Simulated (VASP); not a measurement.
# BeAu (P2_13) in VASP: a series of runs

Runs on BeAu. Level: r2SCAN. Tasks: single point.

Program: VASP 6.6.1. These are calculated values, not measurements. Logs are shortened: lines on timing, memory, paths and dates and some standing lists are left out, and cuts for length are marked.

### 1 The cell of the first run

It takes space group P2_13 (No. 198, cubic). The conventional cell has a = 4.490 Å, b = 4.490 Å, c = 4.490 Å, α = 90.00°, β = 90.00°, γ = 90.00°. Be (site symmetry 3) has 7 Au at 2.39 to 2.41 Å and 6 Be at 2.77 Å within 3.2 Å. Au (site symmetry 3) has 7 Be at 2.39 to 2.41 Å and 6 Au at 2.78 Å within 3.2 Å.

### 2 Single point, r2SCAN (11.32 Å³/atom)

POSCAR

```
BeAu
1.0
    4.4902536120      0.0000000000      0.0000000000
    0.0000000000      4.4902536120      0.0000000000
    0.0000000000      0.0000000000      4.4902536120
Be Au
4 4
Direct
    0.8463640191      0.8463640191      0.8463640191
    0.6536359809      0.1536359809      0.3463640191
    0.3463640191      0.6536359809      0.1536359809
    0.1536359809      0.3463640191      0.6536359809
    0.1561071980      0.1561071980      0.1561071980
    0.3438928020      0.8438928020      0.6561071980
    0.6561071980      0.3438928020      0.8438928020
    0.8438928020      0.6561071980      0.3438928020
```

INCAR.step1

```
SYSTEM = BeAu
ALGO = Normal
EDIFF = 1E-4
ENCUT = 520
GGA = PE
ISMEAR = 0
LASPH = .TRUE.
LCHARG = .FALSE.
LREAL = .FALSE.
LWAVE = .TRUE.
NBANDS = 36
NELM = 100
PREC = Accurate
SIGMA = 0.1
```

INCAR.step2

```
SYSTEM = BeAu
ALGO = Normal
EDIFF = 1E-7
ENCUT = 520
ISIF = 2
ISMEAR = 0
ISTART = 1
LASPH = .TRUE.
LCHARG = .FALSE.
LMIXTAU = .TRUE.
LREAL = .FALSE.
LWAVE = .FALSE.
METAGGA = R2SCAN
NBANDS = 36
NELM = 100
PREC = Accurate
SIGMA = 0.1
```

KPOINTS

```
k-points
0
G
  8 8 8
  0 0 0
```

Potentials or basis: VASP PAW PBE potentials, release 64 (Be, Au).

On the command line:

```sh
cat potpaw_PBE.64/Be/POTCAR potpaw_PBE.64/Au/POTCAR > POTCAR
cp INCAR.step1 INCAR
mpirun -np 1 vasp_std > vasp.out
cp INCAR.step2 INCAR
mpirun -np 1 vasp_std > vasp.out
```

OUTCAR:

```text
SYSTEM = BeAu
   EDIFF = 1E-7
   ENCUT = 520
   ISIF = 2
   ISMEAR = 0
   ISTART = 1
   LASPH = .TRUE.
   LREAL = .FALSE.
   METAGGA = R2SCAN
   NELM = 100
   PREC = Accurate

 ion  position               nearest neighbor table
   1  0.846  0.846  0.846-   6 2.39   7 2.39   8 2.39   5 2.41   8 2.41   7 2.41   6 2.41
   2  0.654  0.154  0.346-   5 2.39   7 2.39   8 2.39   6 2.41   5 2.41   8 2.41   7 2.41
   3  0.346  0.654  0.154-   5 2.39   6 2.39   8 2.39   7 2.41   5 2.41   6 2.41   8 2.41
   4  0.154  0.346  0.654-   5 2.39   6 2.39   7 2.39   8 2.41   7 2.41   5 2.41   6 2.41
   5  0.156  0.156  0.156-   2 2.39   3 2.39   4 2.39   1 2.41   4 2.41   3 2.41   2 2.41   6 2.78
                             6 2.78   7 2.78   8 2.78   8 2.78   7 2.78
   6  0.344  0.844  0.656-   1 2.39   3 2.39   4 2.39   2 2.41   1 2.41   4 2.41   3 2.41   7 2.78
                             8 2.78   5 2.78   5 2.78   7 2.78   8 2.78
   7  0.656  0.344  0.844-   1 2.39   2 2.39   4 2.39   3 2.41   1 2.41   2 2.41   4 2.41   6 2.78
                             8 2.78   8 2.78   6 2.78   5 2.78   5 2.78
   8  0.844  0.656  0.344-   1 2.39   2 2.39   3 2.39   4 2.41   3 2.41   1 2.41   2 2.41   6 2.78
                             7 2.78   7 2.78   5 2.78   5 2.78   6 2.78

  LATTYP: Found a simple cubic cell.
 ALAT       =     4.4902536120

  Lattice vectors:

 A1 = (   4.4902536120,   0.0000000000,   0.0000000000)
 A2 = (   0.0000000000,   4.4902536120,   0.0000000000)
 A3 = (   0.0000000000,   0.0000000000,   4.4902536120)

Analysis of symmetry for initial positions (statically):
=====================================================================
 Subroutine PRICEL returns:
 Original cell was already a primitive cell.

 Routine SETGRP: Setting up the symmetry group for a
 simple cubic supercell.

 Subroutine GETGRP returns: Found 12 space group operations
 (whereof  3 operations were pure point group operations)
 out of a pool of 48 trial point group operations.

The static configuration has the point symmetry C_3 .
 The point group associated with its full space group is T   .

Analysis of symmetry for dynamics (positions and initial velocities):
=====================================================================
 Subroutine PRICEL returns:
 Original cell was already a primitive cell.

 Routine SETGRP: Setting up the symmetry group for a
 simple cubic supercell.

 Subroutine GETGRP returns: Found 12 space group operations
 (whereof  3 operations were pure point group operations)
 out of a pool of 48 trial point group operations.

The dynamic configuration has the point symmetry C_3 .
 The point group associated with its full space group is T   .

 Subroutine INISYM returns: Found 12 space group operations
 (whereof  3 operations are pure point group operations),
 and found     1 'primitive' translations

----------------------------------------------------------------------------------------

                                     Primitive cell

  volume of cell :      90.5342

  direct lattice vectors                    reciprocal lattice vectors
     4.490253612  0.000000000  0.000000000     0.222704570  0.000000000  0.000000000
     0.000000000  4.490253612  0.000000000     0.000000000  0.222704570  0.000000000
     0.000000000  0.000000000  4.490253612     0.000000000  0.000000000  0.222704570

  length of vectors
     4.490253612  4.490253612  4.490253612     0.222704570  0.222704570  0.222704570

  position of ions in fractional coordinates (direct lattice)
     0.846364019  0.846364019  0.846364019
     0.653635981  0.153635981  0.346364019
     0.346364019  0.653635981  0.153635981
     0.153635981  0.346364019  0.653635981
     0.156107198  0.156107198  0.156107198
     0.343892802  0.843892802  0.656107198
     0.656107198  0.343892802  0.843892802
     0.843892802  0.656107198  0.343892802

  ion indices of the primitive-cell ions
   primitive index   ion index
                 1           1
                 2           2
                 3           3
                 4           4
                 5           5
                 6           6
                 7           7
                 8           8

----------------------------------------------------------------------------------------

 KPOINTS: k-points

Automatic generation of k-mesh.
 Grid dimensions read from file:
 generate k-points for:    8    8    8

 Generating k-lattice:

  Cartesian coordinates                     Fractional coordinates (reciprocal lattice)
     0.027838071  0.000000000  0.000000000     0.125000000  0.000000000  0.000000000
     0.000000000  0.027838071  0.000000000     0.000000000  0.125000000  0.000000000
     0.000000000  0.000000000  0.027838071     0.000000000  0.000000000  0.125000000

  Length of vectors
     0.027838071  0.027838071  0.027838071

  Shift w.r.t. Gamma in fractional coordinates (k-lattice)
     0.000000000  0.000000000  0.000000000

 Subroutine IBZKPT returns following result:
 ===========================================

 Found     45 irreducible k-points:

 Following reciprocal coordinates:
            Coordinates               Weight
  0.000000  0.000000  0.000000      1.000000
  0.125000  0.000000  0.000000      6.000000
  0.250000  0.000000  0.000000      6.000000
  0.375000  0.000000  0.000000      6.000000
  0.500000  0.000000  0.000000      3.000000
  0.125000  0.125000  0.000000     12.000000
[... 16 lines left out ...]
  0.250000  0.125000  0.125000     24.000000
  0.375000  0.125000  0.125000     24.000000
 [... further k-points ...]
   k-points           NKPTS =     45   k-points in BZ     NKDIM =     45   number of bands    NBANDS=     36
   number of dos      NEDOS =    301   number of ions     NIONS =      8
   total plane-waves  NPLWV =  46656
   dimension x,y,z NGX =    36 NGY =   36 NGZ =   36
   dimension x,y,z NGXF=    72 NGYF=   72 NGZF=   72
   ions per type =               4   4
   NGX,Y,Z   is equivalent  to a cutoff of  13.33, 13.33, 13.33 a.u.
   NGXF,Y,Z  is equivalent  to a cutoff of  26.66, 26.66, 26.66 a.u.
 SYSTEM =  BeAu
   PREC   = accura    normal or accurate (medium, high low for compatibility)
   ISTART =      1    job   : 0-new  1-cont  2-samecut
   ICHARG =      0    charge: 1-file 2-atom 10-const
   ISPIN  =      1    spin polarized calculation?
   LNONCOLLINEAR =      F non collinear calculations
   LSORBIT =      F    spin-orbit coupling
   LASPH  =      T    aspherical Exc in radial PAW
   ENCUT  =  520.0 eV  38.22 Ry    6.18 a.u.   8.35  8.35  8.35*2*pi/ulx,y,z
   NELM   =    100;   NELMIN=  2; NELMDL=  0     # of ELM steps
   EDIFF  = 0.1E-06   stopping-criterion for ELM
   LREAL  =      F    real-space projection
   EDIFFG = 0.1E-05   stopping-criterion for IOM
   NSW    =      0    number of steps for IOM
   IBRION =     -1    ionic relax: 0-MD 1-quasi-New 2-CG
   NFREE  =      0    steps in history (QN), initial steepest desc. (CG)
   ISIF   =      2    stress and relaxation
   ISYM   =      2    0-nonsym 1-usesym 2-fastsym
   POTIM  = 0.5000    time-step for ionic-motion
   TEBEG  =    0.0;   TEEND  =   0.0 temperature during run
   PSTRESS=    0.0 pullay stress
   NELECT =      52.0000    total number of electrons
   NUPDOWN=      -1.0000    fix difference up-down
   EMIN   =  10.00;   EMAX   =-10.00  energy-range for DOS
   EFERMI =   0.00;   METHOD = LEGACY
   ISMEAR =     0;   SIGMA  =   0.10  broadening in eV -4-tet -1-fermi 0-gaus
   EFERMI_NEDOS =   21; number of points for ismear=-14 and -15
   IALGO  =     38    algorithm
   IMIX   =      4    mixing-type and parameters
     AMIX     =   0.40;   BMIX     =  1.00
     AMIX_MAG =   1.60;   BMIX_MAG =  1.00
  volume/ion in A,a.u.               =      11.32        76.37
  Fermi-wavevector in a.u.,A,eV,Ry     =   1.360834  2.571603 25.196201  1.851869
  Thomas-Fermi vector in A             =   2.487462
   LORBIT       =      0    0 simple, 1 ext, 2 COOP (PROOUT), +10 PAW based schemes
   METAGGA = R2SCAN    functional components
   LHFCALC =     F    Hartree Fock is set to
   AEXX    =    0.0000 exact exchange contribution
   IVDW    =     0    specifies the selected vdW correction
   LEPSILON=     F    determine dielectric tensor
   LRPA    =     F    only Hartree local field effects (RPA)
 non-spin polarized calculation
 Gauss-broadening in eV      SIGMA  =   0.10
  energy-cutoff  :      520.00
  volume of cell :       90.53
 maximum number of plane-waves:      2469
 NGX is ok and might be reduce to    36
   NGX = 17   NGY = 17   NGZ = 17

 number of electron      52.0000002 magnetization

 Free energy of the ion-electron system (eV)
  ---------------------------------------------------
  ext. energy  EPLUGINS =         0.00000000
  ---------------------------------------------------
  free energy    TOTEN  =      -219.89443272 eV

  energy without entropy =     -219.88809543  energy(sigma->0) =     -219.89126408

 E-fermi :  10.6923     XC(G=0): -13.6352

 val. band max:       10.6509788122   @ k =   0.1250   0.1250   0.0000
 cond. band min:      10.7798646411   @ k =   0.2500   0.1250   0.1250
 fundamental gap:      0.1288858289
 Fermi energy:        10.6922808753

 k-point     1 :       0.0000    0.0000    0.0000
  band No.  band energies     occupation
      1      -1.8478      2.00000
      2       1.9391      2.00000
      3       1.9391      2.00000
      4       1.9391      2.00000
      5       2.8479      2.00000
      6       2.8479      2.00000
[... 28 lines left out ...]
     35      17.1367      0.00000
     36      17.7831      0.00000

 k-point     2 :       0.1250    0.0000    0.0000
  band No.  band energies     occupation
      1      -1.7124      2.00000
      2       1.8580      2.00000
      3       1.9451      2.00000
      4       1.9632      2.00000
      5       2.7559      2.00000
      6       2.7921      2.00000
[... 28 lines left out ...]
     35      17.4671      0.00000
     36      18.1799      0.00000
[... 817 lines left out ...]
     35      17.7999      0.00000
     36      18.2900      0.00000

 k-point    24 :       0.3750    0.1250    0.1250
  band No.  band energies     occupation
      1      -0.4536      2.00000
      2       1.1063      2.00000
      3       1.8823      2.00000
      4       1.9756      2.00000
      5       2.4896      2.00000
      6       2.6774      2.00000
[... 28 lines left out ...]
     35      17.8634      0.00000
     36      19.1056      0.00000

 [... further k-points ...]

------------------------ aborting loop because EDIFF is reached ----------------------------------------

  FORCE on cell =-STRESS in cart. coord.  units (eV):
  Direction    XX          YY          ZZ          XY          YZ          ZX
  --------------------------------------------------------------------------------------
  -------------------------------------------------------------------------------------
  Total       15.9334309     15.9334309     15.9334309      0.0000000     -0.0000000     -0.0000000
  in kB      281.9728347    281.9728347    281.9728347      0.0000000     -0.0000000     -0.0000000
  external PRESSURE =     281.9728347 kB  Pullay stress =       0.0000000 kB

 VOLUME and BASIS-vectors are now :
 -----------------------------------------------------------------------------
  energy-cutoff  :      520.00
  volume of cell :       90.53
      direct lattice vectors                 reciprocal lattice vectors
     4.490253612  0.000000000  0.000000000     0.222704570  0.000000000  0.000000000
     0.000000000  4.490253612  0.000000000     0.000000000  0.222704570  0.000000000
     0.000000000  0.000000000  4.490253612     0.000000000  0.000000000  0.222704570

 POSITION                                       TOTAL-FORCE (eV/Angst)
 -----------------------------------------------------------------------------------
      3.80039      3.80039      3.80039        -0.000533     -0.000533     -0.000533
      2.93499      0.68986      1.55526         0.000533      0.000533     -0.000533
      1.55526      2.93499      0.68986        -0.000533      0.000533      0.000533
      0.68986      1.55526      2.93499         0.000533     -0.000533      0.000533
      0.70096      0.70096      0.70096         0.005135      0.005135      0.005135
      1.54417      3.78929      2.94609        -0.005135     -0.005135      0.005135
      2.94609      1.54417      3.78929         0.005135     -0.005135     -0.005135
      3.78929      2.94609      1.54417        -0.005135      0.005135     -0.005135
 -----------------------------------------------------------------------------------
    total drift:                               -0.000000     -0.000000     -0.000000

  FREE ENERGIE OF THE ION-ELECTRON SYSTEM (eV)
  ---------------------------------------------------
  free  energy   TOTEN  =      -219.8944327172 eV

  energy  without entropy=     -219.8880954344  energy(sigma->0) =     -219.89126408
```

Run time: 3.9 min. Hardware: 1 thread of Intel Xeon 6975P-C (Granite Rapids), shared host; peak memory 0.29 GiB.

Results:

```yaml
Free_energy: -219.8944 eV
Pressure: 28.2 GPa
Largest_force: 0.009 eV/Å
Band_gap_on_the_k_mesh: zero (bands 26 and 27 overlap by 2.13 eV)
```

Forces in eV/Å, atoms in the order of the input:
```
Be  -0.001 -0.001 -0.001
Be   0.001  0.001 -0.001
Be  -0.001  0.001  0.001
Be   0.001 -0.001  0.001
Au   0.005  0.005  0.005
Au  -0.005 -0.005  0.005
Au   0.005 -0.005 -0.005
Au  -0.005  0.005 -0.005
```

Levels at points of the mesh, in eV from the Fermi level:
```tsv
k point	band 24	band 25	band 26	band 27	band 28	band 29
(0.00, 0.00, 0.00)	-2.63	-0.43	-0.43	-0.43	4.99	4.99
(0.50, 0.00, 0.00)	-2.25	-0.51	-0.51	1.38	1.38	3.60
(0.50, 0.50, 0.00)	-3.97	0.29	0.29	1.40	1.40	4.32
(0.50, 0.50, 0.50)	-3.97	-1.84	-1.84	-1.84	-1.84	8.02
```

Caveat: the cell stands under pressure; the PAW data sets were made with another functional, which shifts forces and pressure a little; spin-orbit coupling is left out, which moves the levels of the heavy elements.

### 3 Single point, r2SCAN (11.70 Å³/atom)

This run uses another cell than the first one, of 11.70 Å³/atom.

POSCAR

```
BeAu
1.0
    4.5407101230      0.0000000000      0.0000000000
    0.0000000000      4.5407101230      0.0000000000
    0.0000000000      0.0000000000      4.5407101230
Be Au
4 4
Direct
    0.8462078909      0.8462078909      0.8462078909
    0.6537921091      0.1537921091      0.3462078909
    0.3462078909      0.6537921091      0.1537921091
    0.1537921091      0.3462078909      0.6537921091
    0.1552512323      0.1552512323      0.1552512323
    0.3447487677      0.8447487677      0.6552512323
    0.6552512323      0.3447487677      0.8447487677
    0.8447487677      0.6552512323      0.3447487677
```

INCAR.step1

```
SYSTEM = BeAu
PREC = Accurate
ENCUT = 520
ISMEAR = 0
SIGMA = 0.1
LREAL = .False.
LASPH = .True.
NELM = 80
NBANDS = 36
GGA = PE
ALGO = Normal
EDIFF = 1E-4
LWAVE = .True.
LCHARG = .False.
```

INCAR.step2

```
SYSTEM = BeAu
PREC = Accurate
ENCUT = 520
EDIFF = 1E-6
ISMEAR = 0
SIGMA = 0.1
LREAL = .False.
LASPH = .True.
NELM = 80
ALGO = Normal
ISIF = 2
LWAVE = .False.
LCHARG = .False.
METAGGA = R2SCAN
LMIXTAU = .True.
NBANDS = 36
ISTART = 1
```

KPOINTS

```
regular mesh
0
Gamma
  8 8 8
  0 0 0
```

Potentials or basis: VASP PAW PBE potentials, release 64 (Be, Au).

On the command line:

```sh
cat potpaw_PBE.64/Be/POTCAR potpaw_PBE.64/Au/POTCAR > POTCAR
cp INCAR.step1 INCAR
mpirun -np 1 vasp_std > vasp.out
cp INCAR.step2 INCAR
mpirun -np 1 vasp_std > vasp.out
```

Run time: 2.9 min. Hardware: 1 thread of Intel Xeon 6975P-C (Granite Rapids), shared host; peak memory 0.29 GiB.

The run converged. Its results:

```yaml
Free_energy: -220.3496 eV
Pressure: 19.3 GPa
Largest_force: 0.019 eV/Å
Band_gap_on_the_k_mesh: zero (bands 26 and 27 overlap by 2.13 eV)
```

Forces on the atoms (eV/Å):
```
Be   0.003  0.003  0.003
Be  -0.003 -0.003  0.003
Be   0.003 -0.003 -0.003
Be  -0.003  0.003 -0.003
Au   0.011  0.011  0.011
Au  -0.011 -0.011  0.011
Au   0.011 -0.011 -0.011
Au  -0.011  0.011 -0.011
```

Levels at points of the mesh, in eV from the Fermi level:
| k point | band 24 | band 25 | band 26 | band 27 | band 28 | band 29 |
| --- | --- | --- | --- | --- | --- | --- |
| (0.00, 0.00, 0.00) | -2.57 | -0.43 | -0.43 | -0.43 | 4.90 | 4.90 |
| (0.50, 0.00, 0.00) | -2.16 | -0.50 | -0.50 | 1.30 | 1.30 | 3.45 |
| (0.50, 0.50, 0.00) | -3.90 | 0.31 | 0.31 | 1.36 | 1.36 | 4.15 |
| (0.50, 0.50, 0.50) | -3.88 | -1.83 | -1.83 | -1.83 | -1.83 | 7.88 |

Caveat: the cell stands under pressure; the PAW data sets were made with another functional, which shifts forces and pressure a little; spin-orbit coupling is left out, which moves the levels of the heavy elements.

The gap in the log of VASP goes by the Fermi energy; the results here count the filled bands.